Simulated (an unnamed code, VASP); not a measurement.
**Cross-check of TePt between VASP and the unnamed code**

One calculation is typed for both programs; each brings its own data sets and cutoff. How far apart do they land?

Method: plane waves, with VASP 6.6.1 beside it; relaxation of cell and atoms at PBEsol, in the unnamed code.

The database entry behind the starting cell differs from later determinations by our own check (c about 0.8 % long), so it need not match the best structure at ambient conditions.

## Step 1: The starting structure

It takes space group R-3m (No. 166, trigonal). Conventional cell: a = 3.963 Å, b = 3.963 Å, c = 19.980 Å, α = 90.00°, β = 90.00°, γ = 120.00°. Te has 3 Pt at 2.60 Å nearest. Nearest to Pt lie 3 Te at 2.60 Å and 3 Pt at 2.72 Å. Farther neighbours and most contacts between anions are not listed.

## Step 2: unnamed code: relaxation of cell and atoms, PBEsol

The unnamed code runs on its default PAW (the set named soft_2) files.

The relaxed volume is the usual yardstick between codes: its relative difference is about their pressure difference at one cell divided by the bulk modulus.

Contents of input.yaml:

```yaml
crystal:
  lattice:
    - [1.9815, 1.1440195584, 6.66]
    - [-1.9815, 1.1440195584, 6.66]
    - [0.0, -2.2880391168, 6.66]
  atoms:
    - { symbol: Te, position: [0.098, 0.098, 0.098] }
    - { symbol: Te, position: [0.902, 0.902, 0.902] }
    - { symbol: Pt, position: [0.37, 0.37, 0.37] }
    - { symbol: Pt, position: [0.63, 0.63, 0.63] }
hamiltonian:
  xc: pbesol
  pseudopotentials: { kind: paw }
kpoints:
  mp_grid: { grid: [8, 8, 8] }
scf:
  occupations: { method: fermi_dirac, width: 0.05 }
relax:
  f_tol: 0.01
  max_steps: 60
  cell: { stress_tol: 0.05 }
output:
  forces: true
  stress: true
```

Run with:

```console
dft run input.yaml --threads 4 --pin off --max-ram 9216MiB --backend cpu --events-out ev --progress --plain --runs-dir out
```

Numbers of over 12 decimals in the logs are rounded to 6 here.

Output:

```text
basis.fft_grid_basis auto: the FFT boxes are laid along the combinations [[1, 0, -1], [0, 1, -1], [0, 0, 1]] of the cell's own vectors, 3.963, 3.963 and 7.042 Å long. The dense box has 27×27×48 points. Along the cell's own vectors, as sized, it would have 48×48×48, 3.16 times as many. Of the 12 symmetry operations that the crystal satisfies within crystal.symmetry.tolerance (time reversal apart; of a slab, those that [...]
Engine: dft, aarch64-unknown-linux-gnu
Pseudopotentials: kind: paw
Pseudopotential: Te, paw, valence charge 16, recommended cutoff 420 eV (normal), Te.paw
Pseudopotential: Pt, paw, valence charge 18, recommended cutoff 420 eV (normal), Pt.paw
Functional definition: PBEsol
  exchange = pbesol_x
  correlation = pbesol_c
Crystal: 4 atoms, lattice volume = 90.584 Å³
Basis set: ecut = 420 eV, 1775 PW (Γ), FFT grids on a1−a3, a2−a3, a3, exchange–correlation on 54×54×96 points (8 copies of the dense FFT grid, shifted against one another)
Bands: 41, of which v1, the nominal top of the filled ones, is band 34 counted from 1 (33 counted from 0)
Symmetry: 12 space group operations
Space group: R-3m (ITA 166), of the structure as read, at distance tolerance 4.5e-5 Å
k-points: 65 of 512
Non-local potential: Te, projectors of the file, l = 0: 2, l = 1: 2, l = 2: 2, l = 3: 2
Non-local potential: Pt, projectors of the file, l = 0: 3, l = 1: 2, l = 2: 2, l = 3: 1
PAW form: soft (Blöchl's): semilocal exchange-correlation on the pseudo side does not see the compensation charge
PAW frozen core: Te, regenerated for the run's functional, and the local potential with it (the file was generated under x = pbe(κ = 0.804, μ = 0.219515), c = pbe(β = 0.066725))
PAW frozen core: Pt, regenerated for the run's functional, and the local potential with it (the file was generated under x = pbe(κ = 0.804, μ = 0.219515), c = pbe(β = 0.066725))
PAW one-centre angular grid: Te, 590 points (default); XC on 64 Gauss nodes
PAW one-centre angular grid: Pt, 590 points (default); XC on 64 Gauss nodes
Initial density: superposition of atomic densities (neutral atoms: chi_scale 0, normalization atom), corrected by the library's trained network
Initial wavefunctions: pseudopotential atomic-orbital guess
Functional: x = pbesol(κ = 0.804, μ = 0.123457), c = pbesol(β = 0.046)
SCF iter   1: F=—  HF=-38572.025097 eV  |F-HF|=—  |Δ(HF+E_count)|=         —  Δρ=5.00e-3  dr2=2.09e-2  ethr=1.77e-3  ⟨swp⟩=6.4  Hψ=10619  notcnv=0  defer=5
preconditioner: auto → LDOS  [metal: Δε(μ)=0.032 eV  Ē_g=8.761 eV  σ=0.050 eV  W_gap=0.16  n_scr=28 (ndim 8)  ℏωp=22.1 eV  f_vac=0.020  D(μ)=2.12/eV (n_scr^D=16)  β→1.0]
SCF iter   2: F=—  HF=-38572.024648 eV  |F-HF|=—  |Δ(HF+E_count)|=   4.48e-4  Δρ=3.36e-3  dr2=1.27e-2  ethr=3.08e-5  ⟨swp⟩=2.4  Hψ=5260  notcnv=0  defer=109
SCF iter   3: F=—  HF=-38572.020626 eV  |F-HF|=—  |Δ(HF+E_count)|=   4.02e-3  Δρ=7.91e-4  dr2=7.82e-4  ethr=1.87e-5  ⟨swp⟩=2.0  Hψ=4581  notcnv=0  defer=109
SCF iter   4: F=—  HF=-38572.020441 eV  |F-HF|=—  |Δ(HF+E_count)|=   1.85e-4  Δρ=1.64e-4  dr2=3.30e-5  ethr=1.15e-6  ⟨swp⟩=2.0  Hψ=4234  notcnv=0  defer=109
SCF iter   5: F=—  HF=-38572.020432 eV  |F-HF|=—  |Δ(HF+E_count)|=   8.96e-6  Δρ=5.14e-5  dr2=2.87e-6  ethr=4.86e-8  ⟨swp⟩=2.0  Hψ=4236  notcnv=0  defer=109
SCF iter   6: F=—  HF=-38572.020431 eV  |F-HF|=—  |Δ(HF+E_count)|=   5.70e-7  Δρ=1.54e-5  dr2=1.39e-7  ethr=4.22e-9  ⟨swp⟩=2.1  Hψ=4056  notcnv=0  defer=109
SCF iter   7: F=-38572.020431 eV  HF=-38572.020431 eV  |F-HF|=2.18e-9  |Δ(HF+E_count)|=   4.87e-9  Δρ=3.48e-6  dr2=8.24e-9  ethr=1.47e-10  ⟨swp⟩=4.3  Hψ=8394  notcnv=0
SCF 1 converged in 7 iterations: F = -38572.020431 eV  dr2 = 8.24e-9
  greatest PAW one-centre occupation: 1.000 electrons in one spin orbital (limit 2), on the Pt atom at site 3 (counted from 0), in its partial waves of l = 0
relax step   1: F+E_penalty+E_count = -38572.02043147 eV  Δ(F+E_penalty+E_count) = +0.000e0 eV  max|allowed force component| = 9.407e-2 eV/Å  Δτ_max = 0.0000 Å  P = -0.316 GPa  Ω = 90.584 Å³  (7 SCF iters, dr2 threshold 1.00e-7 eV, accepted)
[...]
relax step   2: F+E_penalty+E_count = -38572.01321173 eV  Δ(F+E_penalty+E_count) = +7.220e-3 eV  max|allowed force component| = 1.942e-1 eV/Å  Δτ_max = 0.0612 Å  P = +0.559 GPa  Ω = 88.080 Å³  energy of the carried Pulay correction = +7.013e-4 eV  (6 SCF iters, dr2 threshold 4.00e-7 eV, rejected (line search))
[...]
relax step   3: F+E_penalty+E_count = -38572.02044801 eV  Δ(F+E_penalty+E_count) = -1.654e-5 eV  max|allowed force component| = 1.324e-1 eV/Å  Δτ_max = 0.0136 Å  P = +0.732 GPa  Ω = 89.627 Å³  energy of the carried Pulay correction = +2.659e-4 eV  (8 SCF iters, rejected (line search))
[...]
relax step   4: F+E_penalty+E_count = -38572.02231193 eV  Δ(F+E_penalty+E_count) = -1.880e-3 eV  max|allowed force component| = 1.240e-2 eV/Å  Δτ_max = 0.0084 Å  P = -0.323 GPa  Ω = 90.276 Å³  energy of the carried Pulay correction = +8.536e-5 eV  (8 SCF iters, accepted)
[...]
relax step   5: F+E_penalty+E_count = -38572.02313360 eV  Δ(F+E_penalty+E_count) = -8.217e-4 eV  max|allowed force component| = 1.609e-2 eV/Å  Δτ_max = 0.0071 Å  P = +0.003 GPa  Ω = 89.789 Å³  energy of the carried Pulay correction = +2.208e-4 eV  (4 SCF iters, dr2 threshold 4.00e-7 eV, accepted)
[...]
relax step   6: F+E_penalty+E_count = -38572.02325259 eV  Δ(F+E_penalty+E_count) = -1.190e-4 eV  max|allowed force component| = 1.859e-4 eV/Å  Δτ_max = 0.0012 Å  P = -0.003 GPa  Ω = 89.735 Å³  energy of the carried Pulay correction = +2.357e-4 eV  (5 SCF iters, dr2 threshold 2.50e-8 eV, accepted)
[...]
relax step   7: F+E_penalty+E_count = -38572.02302234 eV  Δ(F+E_penalty+E_count) = +2.302e-4 eV  max|allowed force component| = 1.653e-4 eV/Å  Δτ_max = 0.0000 Å  P = -0.002 GPa  Ω = 89.735 Å³  stress off target by 7.91e-3 GPa  SCF on the basis re-selected at this cell (its energy is not comparable with the rows above)  (5 SCF iters)
basis re-selected at this cell: Δ(F+E_penalty+E_count) = +2.302e-4 eV, ΔP = +0.001 GPa vs the last step (what re-selecting the basis moved, of the pressure what is left beyond the Pulay correction that the steps carried, after the strain that the cell walked since its last selection, with what the two solves' SCF thresholds leave and, on support functions, any second-order correction that the steps lacked; it is no m [...]
SCF converged after 5 iterations
Free energy (F): -38572.023022 eV
Harris-Foulkes:  -38572.023022 eV  (|F-HF|=1.46e-11)
Internal energy: -38572.006222 eV  (E = F + TS)
E sigma→0 (E₀):  -38572.014622 eV
Entropy (-TS):   -0.016800 eV (-4.200 meV/atom)
Fermi energy:    14.615336 eV
--- Per-component energies (eV) ---
  E_band       = -921.945172
  E_kinetic    = 1642.156553
  E_local      = -6893.501325  (includes V_loc(G=0)·N_el)
  E_nonlocal   = -210.119060
  E_hartree    = 3350.348487
  E_xc         = -769.303401
  E_vxc        = -815.706099  (∫ρ·V_xc dr)
  E_paw        = -27803.731524  (= ΣΔE_a)
  E_vpaw       = -1345.472275  (= ΣTr[D̂ρ^β])
  E_aug_tail   = -0.000025  (compensation charges beyond the density's cutoff)
  E_ewald      = -7889.179520
  E_core_change = 1.323593  (= ΣΔE_core)
  E_smearing   = -0.016800  (= −TS)
  E_closure    = 0.000000  (closes the sum)
  Σ components = -38572.023022   (vs F -38572.023022, Δ=0.00e0)
--- Forces (eV/Å), atoms counted from 1 ---
  atom   1  Te     0.00000000     0.00000000    -0.00003478
  atom   2  Te    -0.00000000    -0.00000000     0.00003478
  atom   3  Pt     0.00000000    -0.00000000    -0.00016526
  atom   4  Pt     0.00000000     0.00000000     0.00016526
  max |Σ_I F_I| component: 1.45e-19 eV/Å
--- Stress (GPa, compression-positive) ---
        0.001042      -0.000000       0.000000
       -0.000000       0.001042       0.000000
        0.000000       0.000000      -0.007913
  P = ⅓ Tr σ = -0.0019 GPa (-0.019 kbar)
--- Relaxed structure (6 steps of the walk, 4 accepted, 1 SCFs on fresh bases) ---
  F+E_penalty+E_count = -38572.02302234 eV   max|allowed force component| = 1.653e-4 eV/Å   (the final SCF, on the basis selected at the relaxed cell)
  cell:  # Å, volume = 89.7348 Å³
    - [1.982051, 1.144338, 6.593875]
    - [-1.982051, 1.144338, 6.593875]
    - [0, -2.288675, 6.593875]
  atoms:
    - { symbol: Te, position: [0.098794, 0.098794, 0.098794] }
    - { symbol: Te, position: [0.901206, 0.901206, 0.901206] }
    - { symbol: Pt, position: [0.369931, 0.369931, 0.369931] }
    - { symbol: Pt, position: [0.630069, 0.630069, 0.630069] }
```

Wall time 18 s (4 threads of Arm Neoverse V2, shared host); peak memory 0.53 GiB; 68 s of CPU time.

## Step 3: VASP: relaxation of cell and atoms, PBEsol

The same cell, functional, mesh and smearing now go to VASP, with its own data sets and cutoff.

Lines of VASP's logs that name or quote its potential files are left out.

Contents of INCAR:

```
SYSTEM = TePt
PREC = Accurate
ENCUT = 520
EDIFF = 1E-06
NELM = 100
ISMEAR = -1
SIGMA = 0.05
LREAL = .FALSE.
ALGO = Normal
GGA = PS
NBANDS = 22
LORBIT = 11
LWAVE = .FALSE.
LCHARG = .FALSE.
KPAR = 2
IBRION = 2
NSW = 60
ISIF = 3
EDIFFG = -0.01
```

Contents of POSCAR:

```
TePt
1.0
    1.9815000000      1.1440195584      6.6600000000
   -1.9815000000      1.1440195584      6.6600000000
    0.0000000000     -2.2880391168      6.6600000000
Te Pt
2 2
Direct
    0.0980000000      0.0980000000      0.0980000000
    0.9020000000      0.9020000000      0.9020000000
    0.3700000000      0.3700000000      0.3700000000
    0.6300000000      0.6300000000      0.6300000000
```

Contents of KPOINTS:

```
Automatic mesh
0
Gamma
8 8 8
0 0 0
```

PAW data sets: Te and Pt (PBE family, release 64).

Run with:

```console
mpirun -np 2 vasp_std
```

Output:

```text
[banner, memory and clock lines left out]
running    2 mpi-ranks, on    1 nodes
 distrk:  each k-point on    1 cores,    2 groups
 distr:  one band on    1 cores,    1 groups

 POSCAR found type information on POSCAR TePt
 POSCAR found :  2 types and       4 ions
|                                                                             |
|               ----> ADVICE to this user running VASP <----                  |
|                                                                             |
|     You enforced a specific xc type in the INCAR file but a different       |
|     [... a line on the potential file left out ...]
|     I HOPE YOU KNOW WHAT YOU ARE DOING!                                     |
|                                                                             |

 LDA part: xc-table for (Slater+PW92), standard interpolation
 POSCAR, INCAR and KPOINTS ok, starting setup
 FFT: planning ... GRIDC
 FFT: planning ... GRID_SOFT
 FFT: planning ... GRID
 WAVECAR not read
 entering main loop
       N       E                     dE             d eps       ncg     rms          rms(c)
DAV:   1     0.166444606688E+03    0.16644E+03   -0.14098E+04  2860   0.129E+03
DAV:   2    -0.156311403049E+02   -0.18208E+03   -0.16922E+03  3472   0.240E+02
DAV:   3    -0.230197508269E+02   -0.73886E+01   -0.72458E+01  3462   0.480E+01
DAV:   4    -0.231247360909E+02   -0.10499E+00   -0.10489E+00  3546   0.629E+00
DAV:   5    -0.231263932804E+02   -0.16572E-02   -0.16569E-02  3510   0.748E-01    0.164E+01
DAV:   6    -0.225188143300E+02    0.60758E+00   -0.19910E+00  3148   0.116E+01    0.929E+00
DAV:   7    -0.223976590859E+02    0.12116E+00   -0.39889E-01  2956   0.562E+00    0.315E+00
DAV:   8    -0.223542625809E+02    0.43397E-01   -0.12792E-01  3148   0.302E+00    0.111E+00
DAV:   9    -0.223535974666E+02    0.66511E-03   -0.13046E-02  3360   0.717E-01    0.434E-01
DAV:  10    -0.223530573519E+02    0.54011E-03   -0.31949E-03  3244   0.389E-01    0.104E-01
DAV:  11    -0.223530241498E+02    0.33202E-04   -0.17064E-04  3330   0.813E-02    0.520E-02
DAV:  12    -0.223530234403E+02    0.70949E-06   -0.16767E-05  3402   0.289E-02    0.409E-02
DAV:  13    -0.223530220508E+02    0.13895E-05   -0.35798E-06  2942   0.149E-02    0.131E-02
DAV:  14    -0.223530216208E+02    0.42991E-06   -0.11208E-06  1784   0.698E-03
   1 F= -.22353022E+02 E0= -.22344445E+02  d E =-.223530E+02
[... from here on, the cycles between the ionic steps are left out ...]
   2 F= -.22353843E+02 E0= -.22345364E+02  d E =-.821386E-03
   3 F= -.22354272E+02 E0= -.22345758E+02  d E =-.125020E-02
   4 F= -.22355365E+02 E0= -.22346868E+02  d E =-.109289E-02
   5 F= -.22355375E+02 E0= -.22346884E+02  d E =-.110345E-02
   6 F= -.22355726E+02 E0= -.22347268E+02  d E =-.350722E-03
   7 F= -.22355980E+02 E0= -.22347567E+02  d E =-.605222E-03
   8 F= -.22355710E+02 E0= -.22347390E+02  d E =-.334644E-03
   9 F= -.22356020E+02 E0= -.22347633E+02  d E =-.644829E-03
  10 F= -.22355868E+02 E0= -.22347528E+02  d E =0.151965E-03
  11 F= -.22356102E+02 E0= -.22347733E+02  d E =-.822447E-04
  12 F= -.22356100E+02 E0= -.22347727E+02  d E =-.803860E-04
  13 F= -.22356147E+02 E0= -.22347762E+02  d E =-.467754E-04
 trial-energy change:   -0.000047  1 .order   -0.000047   -0.000059   -0.000035
 step:   2.8181(harm=  2.8181)  dis= 0.00318  next Energy=   -22.356174 (dE=-0.736E-04)
 bond charge predicted
       N       E                     dE             d eps       ncg     rms          rms(c)
DAV:   1    -0.223562357179E+02   -0.87797E-04   -0.50351E-03  2902   0.452E-01    0.464E-02
DAV:   2    -0.223561798242E+02    0.55894E-04   -0.23094E-04  3322   0.105E-01    0.206E-02
DAV:   3    -0.223561693144E+02    0.10510E-04   -0.18830E-05  3270   0.297E-02    0.116E-02
DAV:   4    -0.223561678383E+02    0.14761E-05   -0.77389E-06  3130   0.181E-02    0.101E-02
DAV:   5    -0.223561678080E+02    0.30334E-07   -0.32380E-07  1574   0.359E-03
  14 F= -.22356168E+02 E0= -.22347765E+02  d E =-.673202E-04
 curvature:  -1.72 expect dE=-0.183E-04 dE for cont linesearch -0.798E-06
 trial: gam= 0.00000 g(F)=  0.103E-04 g(S)=  0.337E-06 ort =-0.544E-05 (trialstep = 0.146E+01)
 search vector abs. value=  0.107E-04
 reached required accuracy - stopping structural energy minimisation
```

[end of part 1 of 2]

[Lines on the potential files, build, host, timing and source positions are cut from VASP's logs without a mark.]

[Logs are printed without paths, hosts, clocks, repeated set-up lines and the standing remarks that a program may print on its own settings, such as how far it seeks lower states.]

[Hosts, paths, dates, database ids (printed as entryN), source tags and the programs' standing remarks are cut or masked in the printed files.]
